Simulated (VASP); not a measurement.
# NaLiZnS2 (P3m1) in VASP: a series of runs

NaLiZnS2 is run at these levels: PBEsol; tasks: single point.

Everything below comes from runs of VASP 6.6.1. Logs are shortened: lines on timing, memory, paths and dates and some standing lists are left out, and cuts for length are marked.

## (1) The cell of the first run

Symmetry: P3m1, No. 156, trigonal system. Conventional cell: a = 3.863 Å, b = 3.863 Å, c = 6.619 Å, α = 90.00°, β = 90.00°, γ = 120.00°. Na (site symmetry 3m) has 6 S at 2.76 to 2.95 Å and 3 Li at 3.12 Å and 3 Zn at 3.54 Å within 3.6 Å. Within 3.0 Å of Li (site symmetry 3m) lie 4 S at 2.30 to 2.50 Å and 3 Zn at 2.80 Å. Zn (site symmetry 3m) has 4 S at 2.25 to 2.37 Å and 3 Li at 2.80 Å within 3.0 Å. S (site symmetry 3m) has 3 Zn at 2.37 Å and 1 Li at 2.50 Å and 3 Na at 2.95 Å within 3.1 Å. S (site symmetry 3m) has 1 Zn at 2.25 Å and 3 Li at 2.30 Å and 3 Na at 2.76 Å within 3.0 Å.

## (2) Single point, PBEsol (strain -0.030 along x and y, -0.030 along z)

Input file INCAR:

```
PREC = Accurate
ENCUT = 520
EDIFF = 1E-7
ISMEAR = 0
SIGMA = 0.05
LREAL = F
LASPH = T
NELM = 60
ALGO = Normal
ISIF = 2
LWAVE = F
LCHARG = F
GGA = PS
NBANDS = 25
```

Input file KPOINTS:

```
Automatic mesh
0
Gamma
  9 9 4
```

Input file POSCAR:

```
NaLiZnS2
1.0
    3.8625946095      0.0000000000      0.0000000000
   -1.9312973048      3.3451050564      0.0000000000
    0.0000000000      0.0000000000      6.6191345000
Na Li Zn S
1 1 1 2
Direct
    0.0000000000      0.0000000000      0.0261640000
    0.3333333333      0.6666666667      0.3566470000
    0.6666666667      0.3333333333      0.6116340000
    0.3333333333      0.6666666667      0.7338120000
    0.6666666667      0.3333333333      0.2717430000
```

Potentials or basis: VASP PAW PBE potentials, release 64 (Na_pv, Li_sv, Zn, S).

Launch:

```
cat potpaw_PBE.64/Na_pv/POTCAR potpaw_PBE.64/Li_sv/POTCAR potpaw_PBE.64/Zn/POTCAR potpaw_PBE.64/S/POTCAR > POTCAR
mpirun -np 1 vasp_std > vasp.out
```

OUTCAR:

```text
PREC = Accurate
   ENCUT = 520
   EDIFF = 1E-7
   ISMEAR = 0
   LREAL = F
   LASPH = T
   NELM = 60
   ISIF = 2
   GGA = PS

 ion  position               nearest neighbor table
   1  0.000  0.000  0.026-   5 2.76   5 2.76   5 2.76
   2  0.333  0.667  0.357-   5 2.30   5 2.30   5 2.30   4 2.50   3 2.80   3 2.80   3 2.80
   3  0.667  0.333  0.612-   5 2.25   4 2.37   4 2.37   4 2.37   2 2.80   2 2.80   2 2.80
   4  0.333  0.667  0.734-   3 2.37   3 2.37   3 2.37   2 2.50
   5  0.667  0.333  0.272-   3 2.25   2 2.30   2 2.30   2 2.30   1 2.76   1 2.76   1 2.76

  LATTYP: Found a hexagonal cell.
 ALAT       =     3.8625946095
 C/A-ratio  =     1.7136498052

  Lattice vectors:

 A1 = (   3.8625946095,   0.0000000000,   0.0000000000)
 A2 = (  -1.9312973048,   3.3451050564,   0.0000000000)
 A3 = (   0.0000000000,   0.0000000000,   6.6191345000)

Analysis of symmetry for initial positions (statically):
=====================================================================
 Subroutine PRICEL returns:
 Original cell was already a primitive cell.

 Routine SETGRP: Setting up the symmetry group for a
 hexagonal supercell.

 Subroutine GETGRP returns: Found  6 space group operations
 (whereof  6 operations were pure point group operations)
 out of a pool of 24 trial point group operations.

The static configuration has the point symmetry C_3v.

Analysis of symmetry for dynamics (positions and initial velocities):
=====================================================================
 Subroutine PRICEL returns:
 Original cell was already a primitive cell.

 Routine SETGRP: Setting up the symmetry group for a
 hexagonal supercell.

 Subroutine GETGRP returns: Found  6 space group operations
 (whereof  6 operations were pure point group operations)
 out of a pool of 24 trial point group operations.

The dynamic configuration has the point symmetry C_3v.

 Subroutine INISYM returns: Found  6 space group operations
 (whereof  6 operations are pure point group operations),
 and found     1 'primitive' translations

----------------------------------------------------------------------------------------

                                     Primitive cell

  volume of cell :      85.5244

  direct lattice vectors                    reciprocal lattice vectors
     3.862594609  0.000000000  0.000000000     0.258893335  0.149472137  0.000000000
    -1.931297305  3.345105056  0.000000000     0.000000000  0.298944273  0.000000000
     0.000000000  0.000000000  6.619134500     0.000000000  0.000000000  0.151077154

  length of vectors
     3.862594609  3.862594610  6.619134500     0.298944273  0.298944273  0.151077154

  position of ions in fractional coordinates (direct lattice)
     0.000000000  0.000000000  0.026164000
     0.333333333  0.666666667  0.356647000
     0.666666667  0.333333333  0.611634000
     0.333333333  0.666666667  0.733812000
     0.666666667  0.333333333  0.271743000

  ion indices of the primitive-cell ions
   primitive index   ion index
                 1           1
                 2           2
                 3           3
                 4           4
                 5           5

----------------------------------------------------------------------------------------

 KPOINTS: Automatic mesh

Automatic generation of k-mesh.
 Grid dimensions read from file:
 generate k-points for:    9    9    4

 Generating k-lattice:

  Cartesian coordinates                     Fractional coordinates (reciprocal lattice)
     0.028765926  0.016608015  0.000000000     0.111111111 -0.000000000  0.000000000
     0.000000000  0.033216030  0.000000000     0.000000000  0.111111111  0.000000000
     0.000000000  0.000000000  0.037769288     0.000000000  0.000000000  0.250000000

  Length of vectors
     0.033216030  0.033216030  0.037769288

  Shift w.r.t. Gamma in fractional coordinates (k-lattice)
     0.000000000  0.000000000  0.000000000

 Subroutine IBZKPT returns following result:
 ===========================================

 Found     43 irreducible k-points:

 Following reciprocal coordinates:
            Coordinates               Weight
  0.000000  0.000000  0.000000      1.000000
  0.111111  0.000000  0.000000      6.000000
  0.222222  0.000000  0.000000      6.000000
  0.333333  0.000000  0.000000      6.000000
  0.444444  0.000000  0.000000      6.000000
  0.111111  0.111111  0.000000      6.000000
[... 16 lines left out ...]
  0.222222  0.111111  0.250000     12.000000
 -0.111111  0.333333  0.250000     12.000000
 [... further k-points ...]
   k-points           NKPTS =     43   k-points in BZ     NKDIM =     43   number of bands    NBANDS=     25
   number of dos      NEDOS =    301   number of ions     NIONS =      5
   total plane-waves  NPLWV =  45000
   dimension x,y,z NGX =    30 NGY =   30 NGZ =   50
   dimension x,y,z NGXF=    60 NGYF=   60 NGZF=  100
   ions per type =               1   1   1   2
   NGX,Y,Z   is equivalent  to a cutoff of  12.91, 12.91, 12.56 a.u.
   NGXF,Y,Z  is equivalent  to a cutoff of  25.82, 25.82, 25.12 a.u.
 SYSTEM =  unknown system
   PREC   = accura    normal or accurate (medium, high low for compatibility)
   ISTART =      0    job   : 0-new  1-cont  2-samecut
   ICHARG =      2    charge: 1-file 2-atom 10-const
   ISPIN  =      1    spin polarized calculation?
   LNONCOLLINEAR =      F non collinear calculations
   LSORBIT =      F    spin-orbit coupling
   LASPH  =      T    aspherical Exc in radial PAW
   ENCUT  =  520.0 eV  38.22 Ry    6.18 a.u.   7.18  7.18 12.31*2*pi/ulx,y,z
   NELM   =     60;   NELMIN=  2; NELMDL= -5     # of ELM steps
   EDIFF  = 0.1E-06   stopping-criterion for ELM
   LREAL  =      F    real-space projection
   EDIFFG = 0.1E-05   stopping-criterion for IOM
   NSW    =      0    number of steps for IOM
   IBRION =     -1    ionic relax: 0-MD 1-quasi-New 2-CG
   NFREE  =      0    steps in history (QN), initial steepest desc. (CG)
   ISIF   =      2    stress and relaxation
   ISYM   =      2    0-nonsym 1-usesym 2-fastsym
   POTIM  = 0.5000    time-step for ionic-motion
   TEBEG  =    0.0;   TEEND  =   0.0 temperature during run
   PSTRESS=    0.0 pullay stress
   NELECT =      34.0000    total number of electrons
   NUPDOWN=      -1.0000    fix difference up-down
   EMIN   =  10.00;   EMAX   =-10.00  energy-range for DOS
   EFERMI =   0.00;   METHOD = LEGACY
   ISMEAR =     0;   SIGMA  =   0.05  broadening in eV -4-tet -1-fermi 0-gaus
   EFERMI_NEDOS =   21; number of points for ismear=-14 and -15
   IALGO  =     38    algorithm
   IMIX   =      4    mixing-type and parameters
     AMIX     =   0.40;   BMIX     =  1.00
     AMIX_MAG =   1.60;   BMIX_MAG =  1.00
  volume/ion in A,a.u.               =      17.10       115.43
  Fermi-wavevector in a.u.,A,eV,Ry     =   1.203754  2.274765 19.715167  1.449024
  Thomas-Fermi vector in A             =   2.339499
   LORBIT       =      0    0 simple, 1 ext, 2 COOP (PROOUT), +10 PAW based schemes
   GGA     = PS    functional components
   LHFCALC =     F    Hartree Fock is set to
   AEXX    =    0.0000 exact exchange contribution
   IVDW    =     0    specifies the selected vdW correction
   LEPSILON=     F    determine dielectric tensor
   LRPA    =     F    only Hartree local field effects (RPA)
 non-spin polarized calculation
 Gauss-broadening in eV      SIGMA  =   0.05
  energy-cutoff  :      520.00
  volume of cell :       85.52
 maximum number of plane-waves:      2325
 NGX is ok and might be reduce to    30
   NGX = 15   NGY = 15   NGZ = 25

 number of electron      34.0000007 magnetization

 Free energy of the ion-electron system (eV)
  ---------------------------------------------------
  ext. energy  EPLUGINS =         0.00000000
  ---------------------------------------------------
  free energy    TOTEN  =       -19.06669199 eV

  energy without entropy =      -19.06669199  energy(sigma->0) =      -19.06669199

 E-fermi :   2.5995     XC(G=0):  -9.5147

 val. band max:        2.2578619546   @ k =   0.0000   0.0000   0.0000
 cond. band min:       4.3339355010   @ k =   0.0000   0.0000   0.0000
 fundamental gap:      2.0760735465
 Fermi energy:         2.5995133743

 k-point     1 :       0.0000    0.0000    0.0000
  band No.  band energies     occupation
      1     -41.0375      2.00000
      2     -20.0701      2.00000
      3     -20.0577      2.00000
      4     -20.0577      2.00000
      5     -10.4683      2.00000
      6      -9.0370      2.00000
[... 17 lines left out ...]
     24       9.7602      0.00000
     25      11.0475      0.00000

 k-point     2 :       0.1111    0.0000    0.0000
  band No.  band energies     occupation
      1     -41.0373      2.00000
      2     -20.0694      2.00000
      3     -20.0609      2.00000
      4     -20.0584      2.00000
      5     -10.3928      2.00000
      6      -9.0091      2.00000
[... 17 lines left out ...]
     24      10.0506      0.00000
     25      10.8015      0.00000

 k-point     3 :       0.2222    0.0000    0.0000
  band No.  band energies     occupation
      1     -41.0369      2.00000
      2     -20.0693      2.00000
      3     -20.0669      2.00000
      4     -20.0602      2.00000
      5     -10.1885      2.00000
      6      -8.9396      2.00000
[... 17 lines left out ...]
     24      10.3368      0.00000
     25      10.8335      0.00000

 k-point     4 :       0.3333    0.0000    0.0000
  band No.  band energies     occupation
      1     -41.0364      2.00000
      2     -20.0781      2.00000
      3     -20.0649      2.00000
      4     -20.0622      2.00000
      5      -9.9260      2.00000
      6      -8.8661      2.00000
[... 17 lines left out ...]
     24      10.4907      0.00000
     25      12.2183      0.00000
[... 477 lines left out ...]
 k-point    22 :       0.1111    0.1111    0.2500
  band No.  band energies     occupation
      1     -41.0370      2.00000
      2     -20.0682      2.00000
      3     -20.0660      2.00000
      4     -20.0599      2.00000
      5     -10.2285      2.00000
      6      -8.9999      2.00000
[... 17 lines left out ...]
     24      10.5412      0.00000
     25      10.8115      0.00000

 k-point    23 :       0.2222    0.1111    0.2500
  band No.  band energies     occupation
      1     -41.0365      2.00000
      2     -20.0742      2.00000
      3     -20.0657      2.00000
      4     -20.0624      2.00000
      5     -10.0012      2.00000
      6      -8.9106      2.00000
[... 17 lines left out ...]
     24      10.7699      0.00000
     25      11.6078      0.00000

 k-point    24 :      -0.1111    0.3333    0.2500
  band No.  band energies     occupation
      1     -41.0365      2.00000
      2     -20.0742      2.00000
      3     -20.0657      2.00000
      4     -20.0624      2.00000
      5      -9.9994      2.00000
      6      -8.9136      2.00000
[... 17 lines left out ...]
     24      10.7394      0.00000
     25      11.2714      0.00000

 [... further k-points ...]
[... 5 lines left out ...]
  --------------------------------------------------------------------------------------
  -------------------------------------------------------------------------------------
  Total        1.4833862      1.4833862      1.8842091     -0.0000000      0.0000000     -0.0000000
  in kB       27.7891154     27.7891154     35.2979585     -0.0000000      0.0000000     -0.0000000
  external PRESSURE =      30.2920631 kB  Pullay stress =       0.0000000 kB

 VOLUME and BASIS-vectors are now :
 -----------------------------------------------------------------------------
  energy-cutoff  :      520.00
  volume of cell :       85.52
      direct lattice vectors                 reciprocal lattice vectors
     3.862594609  0.000000000  0.000000000     0.258893335  0.149472137  0.000000000
    -1.931297305  3.345105056  0.000000000     0.000000000  0.298944273  0.000000000
     0.000000000  0.000000000  6.619134500     0.000000000  0.000000000  0.151077154

 POSITION                                       TOTAL-FORCE (eV/Angst)
 -----------------------------------------------------------------------------------
      0.00000      0.00000      0.17318         0.000000     -0.000000     -0.092681
     -0.00000      2.23007      2.36069         0.000000      0.000000      0.051251
      1.93130      1.11504      4.04849        -0.000000      0.000000      0.211005
     -0.00000      2.23007      4.85720        -0.000000      0.000000      0.238477
      1.93130      1.11504      1.79870        -0.000000     -0.000000     -0.408051
 -----------------------------------------------------------------------------------
    total drift:                               -0.000000      0.000000     -0.003000

  FREE ENERGIE OF THE ION-ELECTRON SYSTEM (eV)
  ---------------------------------------------------
  free  energy   TOTEN  =       -19.0666919902 eV

  energy  without entropy=      -19.0666919902  energy(sigma->0) =      -19.06669199
```

Run time: 59 s. Hardware: 1 thread of AMD EPYC 9R45 (Zen 5), shared host; peak memory 0.23 GiB.

Results:

```yaml
Free_energy: -19.0667 eV
Largest_force: 0.408 eV/Å
Band_gap_on_the_k_mesh: 2.08 eV, direct
```

Forces in eV/Å, atoms in the order of the input:
```
Na   0.000  0.000 -0.093
Li   0.000  0.000  0.051
Zn   0.000  0.000  0.211
S    0.000  0.000  0.238
S    0.000  0.000 -0.408
```

Levels at points of the mesh, in eV from the valence-band top:
```csv
k point,band 13,band 14,band 15,band 16,band 17,band 18,band 19,band 20,band 21,band 22
"(0.00, 0.00, 0.00)",-0.92,-0.92,-0.25,0.00,0.00,2.08,4.96,6.29,6.29,6.84
"(0.00, 0.00, 0.50)",-1.67,-0.84,-0.84,-0.10,-0.10,2.81,5.81,6.20,6.20,6.71
```

Caveat: the cell differs from its parent crystal (strain -0.030 along x and y, -0.030 along z); the cutoff is under 1.25 times the usual one of these potentials, so pressure, stress and relaxed cells hold a basis-set (Pulay) error; the PAW data sets were made with another functional, which shifts forces and pressure a little. A k mesh can miss the band edges.

## (3) Single point, PBEsol (strain -0.030 along x and y, -0.015 along z)

Input file INCAR:

```
  ALGO = Normal
  EDIFF = 1E-6
  ENCUT = 520
  GGA = PS
  ISIF = 2
  ISMEAR = 0
  LASPH = True
  LCHARG = True
  LELF = True
  LREAL = False
  LVHAR = True
  LWAVE = False
  NBANDS = 25
  NELM = 60
  PREC = Accurate
  SIGMA = 0.05
```

Input file KPOINTS:

```
k-points
0
Gamma
  9 9 4
```

POSCAR: that of step 2 with these lines changed.

```diff
@@ -4,3 +4,3 @@
    -1.9312973048      3.3451050564      0.0000000000
-    0.0000000000      0.0000000000      6.6191345000
+    0.0000000000      0.0000000000      6.7214922500
 Na Li Zn S
```

Potentials or basis: VASP PAW PBE potentials, release 64 (Na_pv, Li_sv, Zn, S).

Launch:

```
cat potpaw_PBE.64/Na_pv/POTCAR potpaw_PBE.64/Li_sv/POTCAR potpaw_PBE.64/Zn/POTCAR potpaw_PBE.64/S/POTCAR > POTCAR
mpirun -np 1 vasp_std > vasp.out
```

OUTCAR:

```text
EDIFF = 1E-6
   ENCUT = 520
   GGA = PS
   ISIF = 2
   ISMEAR = 0
   LASPH = True
   LREAL = False
   NELM = 60
   PREC = Accurate

 ion  position               nearest neighbor table
   1  0.000  0.000  0.026-   5 2.77   5 2.77   5 2.77
   2  0.333  0.667  0.357-   5 2.30   5 2.30   5 2.30   4 2.54   3 2.81   3 2.81   3 2.81
   3  0.667  0.333  0.612-   5 2.28   4 2.38   4 2.38   4 2.38   2 2.81   2 2.81   2 2.81
   4  0.333  0.667  0.734-   3 2.38   3 2.38   3 2.38   2 2.54
   5  0.667  0.333  0.272-   3 2.28   2 2.30   2 2.30   2 2.30   1 2.77   1 2.77   1 2.77

[... 877 lines left out ...]
  -------------------------------------------------------------------------------------
  Total        1.2484498      1.2484498      0.7726395     -0.0000000      0.0000000     -0.0000000
  in kB       23.0317569     23.0317569     14.2538724     -0.0000000      0.0000000     -0.0000000
  external PRESSURE =      20.1057954 kB  Pullay stress =       0.0000000 kB

 VOLUME and BASIS-vectors are now :
 -----------------------------------------------------------------------------
  energy-cutoff  :      520.00
  volume of cell :       86.85
      direct lattice vectors                 reciprocal lattice vectors
     3.862594609  0.000000000  0.000000000     0.258893335  0.149472137  0.000000000
    -1.931297305  3.345105056  0.000000000     0.000000000  0.298944273  0.000000000
     0.000000000  0.000000000  6.721492250     0.000000000  0.000000000  0.148776486

 POSITION                                       TOTAL-FORCE (eV/Angst)
 -----------------------------------------------------------------------------------
      0.00000      0.00000      0.17586        -0.000000     -0.000000     -0.060932
     -0.00000      2.23007      2.39720        -0.000000      0.000000      0.065683
      1.93130      1.11504      4.11109        -0.000000     -0.000000      0.026849
     -0.00000      2.23007      4.93231         0.000000     -0.000000      0.129442
      1.93130      1.11504      1.82652        -0.000000      0.000000     -0.161042
 -----------------------------------------------------------------------------------
    total drift:                               -0.000001     -0.000000     -0.002294

  FREE ENERGIE OF THE ION-ELECTRON SYSTEM (eV)
  ---------------------------------------------------
  free  energy   TOTEN  =       -19.0875116095 eV

  energy  without entropy=      -19.0875116095  energy(sigma->0) =      -19.08751161
```

stdout:

```text
POSCAR found type information on POSCAR NaLiZnS
 POSCAR found :  4 types and       5 ions
 scaLAPACK will be used
 -----------------------------------------------------------------------------
|                                                                             |
|                                                                             |
|     You enforced a specific xc type in the INCAR file but a different       |
|     I HOPE YOU KNOW WHAT YOU ARE DOING!                                     |
|                                                                             |
 -----------------------------------------------------------------------------

 LDA part: xc-table for (Slater+PW92), standard interpolation
 POSCAR, INCAR and KPOINTS ok, starting setup
 FFT: planning ... GRIDC
 FFT: planning ... GRID_SOFT
 FFT: planning ... GRID
 WAVECAR not read
 entering main loop
```

Wall time 56 s (1 thread of AMD EPYC 9R45 (Zen 5), shared host); peak memory 0.22 GiB.

What came out:

```yaml
Free_energy: -19.0875 eV
Largest_force: 0.161 eV/Å
Band_gap_on_the_k_mesh: 2.00 eV, direct
```

Forces on the atoms (eV/Å):
```
Na   0.000  0.000 -0.061
Li   0.000  0.000  0.066
Zn   0.000  0.000  0.027
S    0.000  0.000  0.129
S    0.000  0.000 -0.161
```

Levels at points of the mesh, in eV from the valence-band top:
| k point | band 15 | band 16 | band 17 | band 18 | band 19 | band 20 |
| --- | --- | --- | --- | --- | --- | --- |
| (0.00, 0.00, 0.00) | -0.33 | 0.00 | 0.00 | 2.00 | 4.85 | 6.29 |
| (0.00, 0.00, 0.50) | -0.83 | -0.09 | -0.09 | 2.77 | 5.70 | 6.21 |

Caveat: the cell differs from its parent crystal (strain -0.030 along x and y, -0.015 along z); the cutoff is under 1.25 times the usual one of these potentials, so pressure, stress and relaxed cells hold a basis-set (Pulay) error; the PAW data sets were made with another functional, which shifts forces and pressure a little. A k mesh can miss the band edges.

[end of part 1 of 2]
